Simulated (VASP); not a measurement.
# Ta2O5 (Pccm) in VASP: single point with PBE

Aim: the single point of Ta2O5 with PBE.

All numbers are computed with VASP 6.6.1; they aren't measurements. Logs are shortened: lines on timing, memory, paths and dates and some standing lists are left out, and cuts for length are marked.

**1. The undisturbed crystal**

The structure is orthorhombic, space group Pccm (No. 49). Conventional cell: a = 3.677 Å, b = 6.217 Å, c = 7.794 Å, α = 90.00°, β = 90.00°, γ = 90.00°. Ta (site symmetry 2/m) is surrounded by 6 O at 1.95 to 2.16 Å. Ta (site symmetry 2/m) has 6 O at 1.84 to 1.98 Å as nearest neighbours. O (site symmetry m) has 3 Ta at 1.98 to 2.16 Å and 1 O at 2.25 Å as nearest neighbours. O (site symmetry 222) is surrounded by 2 Ta at 1.95 Å. Around O (site symmetry 2/m) lie 2 Ta at 1.84 Å. O (site symmetry 222) is surrounded by 2 Ta at 1.95 Å.

**2. Single point, PBE (z stretched by -3 %, ions relaxed)**

INCAR reads:

```
  ALGO = Fast
  EDIFF = 1E-7
  ENCUT = 520
  GGA = PE
  ISIF = 2
  ISMEAR = -1
  LASPH = T
  LCHARG = T
  LELF = T
  LREAL = F
  LVHAR = T
  LWAVE = F
  NBANDS = 65
  NELM = 100
  PREC = Accurate
  SIGMA = 0.02
```

KPOINTS reads:

```
k-points
0
Gamma
  7 4 3
```

POSCAR reads:

```
Ta2O5
1.0
    3.6770000000      0.0000000000      0.0000000000
    0.0000000000      6.2170000000      0.0000000000
    0.0000000000      0.0000000000      7.5601800000
Ta O
4 10
Direct
    0.5000000000      0.5000000000      0.5000000000
    0.5000000000      0.5000000000      0.0000000000
    0.0000000000      0.0000000000      0.5000000000
    0.0000000000      0.0000000000      0.0000000000
    0.9988512186      0.6777994211      0.5000000000
    0.0011487814      0.3222005789      0.5000000000
    0.0011487814      0.6777994211      0.0000000000
    0.9988512186      0.3222005789      0.0000000000
    0.5000000000      0.5000000000      0.7500000000
    0.5000000000      0.5000000000      0.2500000000
    0.5000000000      0.0000000000      0.5000000000
    0.5000000000      0.0000000000      0.0000000000
    0.0000000000      0.0000000000      0.7500000000
    0.0000000000      0.0000000000      0.2500000000
```

Potentials or basis: VASP PAW PBE potentials, release 64 (Ta_pv, O).

Command:

```sh
> cat potpaw_PBE.64/Ta_pv/POTCAR potpaw_PBE.64/O/POTCAR > POTCAR
> mpirun -np 1 vasp_std > vasp.out
```

OUTCAR:

```text
EDIFF = 1E-7
   ENCUT = 520
   GGA = PE
   ISIF = 2
   ISMEAR = -1
   LASPH = T
   LREAL = F
   NELM = 100
   PREC = Accurate

 ion  position               nearest neighbor table
   1  0.500  0.500  0.500-   9 1.89  10 1.89   5 2.14   6 2.14   6 2.15   5 2.15
   2  0.500  0.500  0.000-   9 1.89  10 1.89   7 2.14   8 2.14   7 2.15   8 2.15
   3  0.000  0.000  0.500-  11 1.84  11 1.84  14 1.89  13 1.89   5 2.00   6 2.00
   4  0.000  0.000  0.000-  12 1.84  12 1.84  14 1.89  13 1.89   7 2.00   8 2.00
   5  0.999  0.678  0.500-   3 2.00   1 2.14   1 2.15
   6  0.001  0.322  0.500-   3 2.00   1 2.14   1 2.15
   7  0.001  0.678  0.000-   4 2.00   2 2.14   2 2.15
   8  0.999  0.322  0.000-   4 2.00   2 2.14   2 2.15
   9  0.500  0.500  0.750-   1 1.89   2 1.89
  10  0.500  0.500  0.250-   1 1.89   2 1.89
  11  0.500  0.000  0.500-   3 1.84   3 1.84
  12  0.500  0.000  0.000-   4 1.84   4 1.84
  13  0.000  0.000  0.750-   3 1.89   4 1.89
  14  0.000  0.000  0.250-   3 1.89   4 1.89

  LATTYP: Found a simple orthorhombic cell.
 ALAT       =     3.6770000000
 B/A-ratio  =     1.6907805276
 C/A-ratio  =     2.0560728855

  Lattice vectors:

 A1 = (   3.6770000000,   0.0000000000,   0.0000000000)
 A2 = (   0.0000000000,   6.2170000000,   0.0000000000)
 A3 = (   0.0000000000,   0.0000000000,   7.5601800000)

Analysis of symmetry for initial positions (statically):
=====================================================================
 Subroutine PRICEL returns:
 Original cell was already a primitive cell.

 Routine SETGRP: Setting up the symmetry group for a
 simple orthorhombic supercell.

 Subroutine GETGRP returns: Found  8 space group operations
 (whereof  4 operations were pure point group operations)
 out of a pool of  8 trial point group operations.

The static configuration has the point symmetry C_2h.
 The point group associated with its full space group is D_2h.

Analysis of symmetry for dynamics (positions and initial velocities):
=====================================================================
 Subroutine PRICEL returns:
 Original cell was already a primitive cell.

 Routine SETGRP: Setting up the symmetry group for a
 simple orthorhombic supercell.

 Subroutine GETGRP returns: Found  8 space group operations
 (whereof  4 operations were pure point group operations)
 out of a pool of  8 trial point group operations.

The dynamic configuration has the point symmetry C_2h.
 The point group associated with its full space group is D_2h.

 Subroutine INISYM returns: Found  8 space group operations
 (whereof  4 operations are pure point group operations),
 and found     1 'primitive' translations

----------------------------------------------------------------------------------------

                                     Primitive cell

  volume of cell :     172.8250

  direct lattice vectors                    reciprocal lattice vectors
     3.677000000  0.000000000  0.000000000     0.271960838  0.000000000  0.000000000
     0.000000000  6.217000000  0.000000000     0.000000000  0.160849284  0.000000000
     0.000000000  0.000000000  7.560180000     0.000000000  0.000000000  0.132271983

  length of vectors
     3.677000000  6.217000000  7.560180000     0.271960838  0.160849284  0.132271983

  position of ions in fractional coordinates (direct lattice)
     0.500000000  0.500000000  0.500000000
     0.500000000  0.500000000  0.000000000
     0.000000000  0.000000000  0.500000000
     0.000000000  0.000000000  0.000000000
     0.998851219  0.677799421  0.500000000
     0.001148781  0.322200579  0.500000000
     0.001148781  0.677799421  0.000000000
     0.998851219  0.322200579  0.000000000
     0.500000000  0.500000000  0.750000000
     0.500000000  0.500000000  0.250000000
     0.500000000  0.000000000  0.500000000
     0.500000000  0.000000000  0.000000000
     0.000000000  0.000000000  0.750000000
     0.000000000  0.000000000  0.250000000

  ion indices of the primitive-cell ions
   primitive index   ion index
                 1           1
                 2           2
                 3           3
                 4           4
                 5           5
                 6           6
                 7           7
                 8           8
                 9           9
                10          10
                11          11
                12          12
                13          13
                14          14

----------------------------------------------------------------------------------------

 KPOINTS: k-points

Automatic generation of k-mesh.
 Grid dimensions read from file:
 generate k-points for:    7    4    3

 Generating k-lattice:

  Cartesian coordinates                     Fractional coordinates (reciprocal lattice)
     0.038851548  0.000000000  0.000000000     0.142857143  0.000000000  0.000000000
     0.000000000  0.040212321  0.000000000     0.000000000  0.250000000  0.000000000
     0.000000000  0.000000000  0.044090661     0.000000000  0.000000000  0.333333333

  Length of vectors
     0.038851548  0.040212321  0.044090661

  Shift w.r.t. Gamma in fractional coordinates (k-lattice)
     0.000000000  0.000000000  0.000000000

 Subroutine IBZKPT returns following result:
 ===========================================

 Found     24 irreducible k-points:

 Following reciprocal coordinates:
            Coordinates               Weight
  0.000000  0.000000  0.000000      1.000000
  0.142857  0.000000  0.000000      2.000000
  0.285714  0.000000  0.000000      2.000000
  0.428571  0.000000  0.000000      2.000000
  0.000000  0.250000  0.000000      2.000000
  0.142857  0.250000  0.000000      4.000000
[... 16 lines left out ...]
  0.285714  0.500000  0.333333      4.000000
  0.428571  0.500000  0.333333      4.000000
   k-points           NKPTS =     24   k-points in BZ     NKDIM =     24   number of bands    NBANDS=     65
   number of dos      NEDOS =    301   number of ions     NIONS =     14
   total plane-waves  NPLWV =  75264
   dimension x,y,z NGX =    28 NGY =   48 NGZ =   56
   dimension x,y,z NGXF=    56 NGYF=   96 NGZF=  112
   ions per type =               4  10
   NGX,Y,Z   is equivalent  to a cutoff of  12.66, 12.84, 12.31 a.u.
   NGXF,Y,Z  is equivalent  to a cutoff of  25.32, 25.67, 24.63 a.u.
 SYSTEM =  unknown system
   PREC   = accura    normal or accurate (medium, high low for compatibility)
   ISTART =      0    job   : 0-new  1-cont  2-samecut
   ICHARG =      2    charge: 1-file 2-atom 10-const
   ISPIN  =      1    spin polarized calculation?
   LNONCOLLINEAR =      F non collinear calculations
   LSORBIT =      F    spin-orbit coupling
   LASPH  =      T    aspherical Exc in radial PAW
   ENCUT  =  520.0 eV  38.22 Ry    6.18 a.u.   6.84 11.56 14.06*2*pi/ulx,y,z
   NELM   =    100;   NELMIN=  2; NELMDL= -5     # of ELM steps
   EDIFF  = 0.1E-06   stopping-criterion for ELM
   LREAL  =      F    real-space projection
   EDIFFG = 0.1E-05   stopping-criterion for IOM
   NSW    =      0    number of steps for IOM
   IBRION =     -1    ionic relax: 0-MD 1-quasi-New 2-CG
   NFREE  =      0    steps in history (QN), initial steepest desc. (CG)
   ISIF   =      2    stress and relaxation
   ISYM   =      2    0-nonsym 1-usesym 2-fastsym
   POTIM  = 0.5000    time-step for ionic-motion
   TEBEG  =    0.0;   TEEND  =   0.0 temperature during run
   PSTRESS=    0.0 pullay stress
   NELECT =     104.0000    total number of electrons
   NUPDOWN=      -1.0000    fix difference up-down
   EMIN   =  10.00;   EMAX   =-10.00  energy-range for DOS
   EFERMI =   0.00;   METHOD = LEGACY
   ISMEAR =    -1;   SIGMA  =   0.02  broadening in eV -4-tet -1-fermi 0-gaus
   EFERMI_NEDOS =   21; number of points for ismear=-14 and -15
   IALGO  =     68    algorithm
   IMIX   =      4    mixing-type and parameters
     AMIX     =   0.40;   BMIX     =  1.00
     AMIX_MAG =   1.60;   BMIX_MAG =  1.00
  volume/ion in A,a.u.               =      12.34        83.31
  Fermi-wavevector in a.u.,A,eV,Ry     =   1.382135  2.611856 25.991163  1.910297
  Thomas-Fermi vector in A             =   2.506854
   LORBIT       =      0    0 simple, 1 ext, 2 COOP (PROOUT), +10 PAW based schemes
   GGA     = PE    functional components
   LHFCALC =     F    Hartree Fock is set to
   AEXX    =    0.0000 exact exchange contribution
   IVDW    =     0    specifies the selected vdW correction
   LEPSILON=     F    determine dielectric tensor
   LRPA    =     F    only Hartree local field effects (RPA)
 non-spin polarized calculation
 RMM-DIIS sequential band-by-band and
  energy-cutoff  :      520.00
  volume of cell :      172.83
 maximum number of plane-waves:      4677
 NGX is ok and might be reduce to    28
   NGX = 13   NGY = 23   NGZ = 29

 number of electron     103.9999992 magnetization

 Free energy of the ion-electron system (eV)
  ---------------------------------------------------
  ext. energy  EPLUGINS =         0.00000000
  ---------------------------------------------------
  free energy    TOTEN  =      -131.27136680 eV

  energy without entropy =     -131.27136635  energy(sigma->0) =     -131.27136658

 E-fermi :   3.0395     XC(G=0): -10.6864

 val. band max:        2.7936019084   @ k =   0.4286   0.0000   0.0000
 cond. band min:       3.2634341414   @ k =   0.4286   0.0000   0.0000
 fundamental gap:      0.4698322329
 Fermi energy:         3.0395289453

 k-point     1 :       0.0000    0.0000    0.0000
  band No.  band energies     occupation
      1     -33.7701      2.00000
      2     -33.7636      2.00000
      3     -33.6779      2.00000
      4     -33.5218      2.00000
      5     -33.3310      2.00000
      6     -33.3246      2.00000
[... 56 lines left out ...]
     63       8.0897      0.00000
     64       8.7947      0.00000

 k-point     2 :       0.1429    0.0000    0.0000
  band No.  band energies     occupation
      1     -33.7662      2.00000
      2     -33.7597      2.00000
      3     -33.6767      2.00000
      4     -33.5209      2.00000
      5     -33.3542      2.00000
      6     -33.3477      2.00000
[... 56 lines left out ...]
     63       8.3743      0.00000
     64       9.0204      0.00000

 k-point     3 :       0.2857    0.0000    0.0000
  band No.  band energies     occupation
      1     -33.7574      2.00000
      2     -33.7510      2.00000
      3     -33.6741      2.00000
      4     -33.5187      2.00000
      5     -33.4058      2.00000
      6     -33.3990      2.00000
[... 1396 lines left out ...]
     63       8.0698      0.00000
     64       8.4152      0.00000

 k-point    24 :       0.4286    0.5000    0.3333
  band No.  band energies     occupation
      1     -33.7493      2.00000
      2     -33.7461      2.00000
      3     -33.6340      2.00000
      4     -33.5565      2.00000
      5     -33.4477      2.00000
      6     -33.4442      2.00000
[... 56 lines left out ...]
     63       8.4417      0.00000
     64       8.6578      0.00000
 [bands above 64 left out]

------------------------ aborting loop because EDIFF is reached ----------------------------------------

  FORCE on cell =-STRESS in cart. coord.  units (eV):
  Direction    XX          YY          ZZ          XY          YZ          ZX
  --------------------------------------------------------------------------------------
  -------------------------------------------------------------------------------------
  Total       13.6786719     19.5857364     29.6878436      0.0000000      0.0000000      0.0000000
  in kB      126.8083592    181.5699003    275.2216557      0.0000000      0.0000000      0.0000000
  external PRESSURE =     194.5333051 kB  Pullay stress =       0.0000000 kB

 VOLUME and BASIS-vectors are now :
 -----------------------------------------------------------------------------
  energy-cutoff  :      520.00
  volume of cell :      172.83
      direct lattice vectors                 reciprocal lattice vectors
     3.677000000  0.000000000  0.000000000     0.271960838  0.000000000  0.000000000
     0.000000000  6.217000000  0.000000000     0.000000000  0.160849284  0.000000000
     0.000000000  0.000000000  7.560180000     0.000000000  0.000000000  0.132271983

 POSITION                                       TOTAL-FORCE (eV/Angst)
 -----------------------------------------------------------------------------------
      1.83850      3.10850      3.78009         0.000000      0.000000     -0.000000
      1.83850      3.10850      0.00000         0.000000      0.000000     -0.000000
      0.00000      0.00000      3.78009         0.000000      0.000000     -0.000000
      0.00000      0.00000      0.00000         0.000000      0.000000     -0.000000
      3.67278      4.21388      3.78009         0.017412     -0.013029     -0.000000
      0.00422      2.00312      3.78009        -0.017412      0.013029     -0.000000
      0.00422      4.21388      0.00000        -0.017412     -0.013029     -0.000000
      3.67278      2.00312      0.00000         0.017412      0.013029     -0.000000
      1.83850      3.10850      5.67014         0.000000      0.000000      0.000000
      1.83850      3.10850      1.89004         0.000000      0.000000     -0.000000
      1.83850      0.00000      3.78009         0.000000      0.000000     -0.000000
      1.83850      0.00000      0.00000         0.000000      0.000000     -0.000000
      0.00000      0.00000      5.67014         0.000000      0.000000     -0.000000
      0.00000      0.00000      1.89004         0.000000      0.000000     -0.000000
 -----------------------------------------------------------------------------------
    total drift:                                0.000000      0.000000     -0.000000

  FREE ENERGIE OF THE ION-ELECTRON SYSTEM (eV)
  ---------------------------------------------------
  free  energy   TOTEN  =      -131.2713668033 eV

  energy  without entropy=     -131.2713663510  energy(sigma->0) =     -131.27136658
```

Run time: 3 min. Hardware: 1 thread of Intel Xeon 6975P-C (Granite Rapids), shared host; peak memory 0.37 GiB.

What came out:

```
Free energy            : -131.2714 eV
Pressure               : 19.5 GPa
Largest force          : 0.022 eV/Å
Band gap on the k mesh : 0.47 eV
```

Forces in eV/Å, atoms in the order of the input:
```
Ta   0.000  0.000  0.000
Ta   0.000  0.000  0.000
Ta   0.000  0.000  0.000
Ta   0.000  0.000  0.000
O    0.017 -0.013  0.000
O   -0.017  0.013  0.000
O   -0.017 -0.013  0.000
O    0.017  0.013  0.000
O    0.000  0.000  0.000
O    0.000  0.000  0.000
O    0.000  0.000  0.000
O    0.000  0.000  0.000
O    0.000  0.000  0.000
O    0.000  0.000  0.000
```

Stress tensor (GPa, compression positive):
```
12.68  0.00  0.00
 0.00 18.16  0.00
 0.00  0.00 27.52
```

Levels at points of the mesh, in eV from the valence-band top:
```tsv
k point	band 48	band 49	band 50	band 51	band 52	band 53	band 54	band 55	band 56	band 57
(0.00, 0.00, 0.00)	-1.06	-0.81	-0.76	-0.74	-0.68	0.56	0.86	0.99	1.35	2.37
(0.00, 0.50, 0.00)	-1.62	-1.52	-1.46	-0.75	-0.70	1.01	1.45	1.65	1.68	2.52
```

Caveat: so large a pressure means that the cell lies far from this level's equilibrium, or that cutoff or potentials fall short; spin-orbit coupling is left out, which moves the levels of the heavy elements; an odd mesh through Γ misses points on the zone boundary, where band edges often lie.
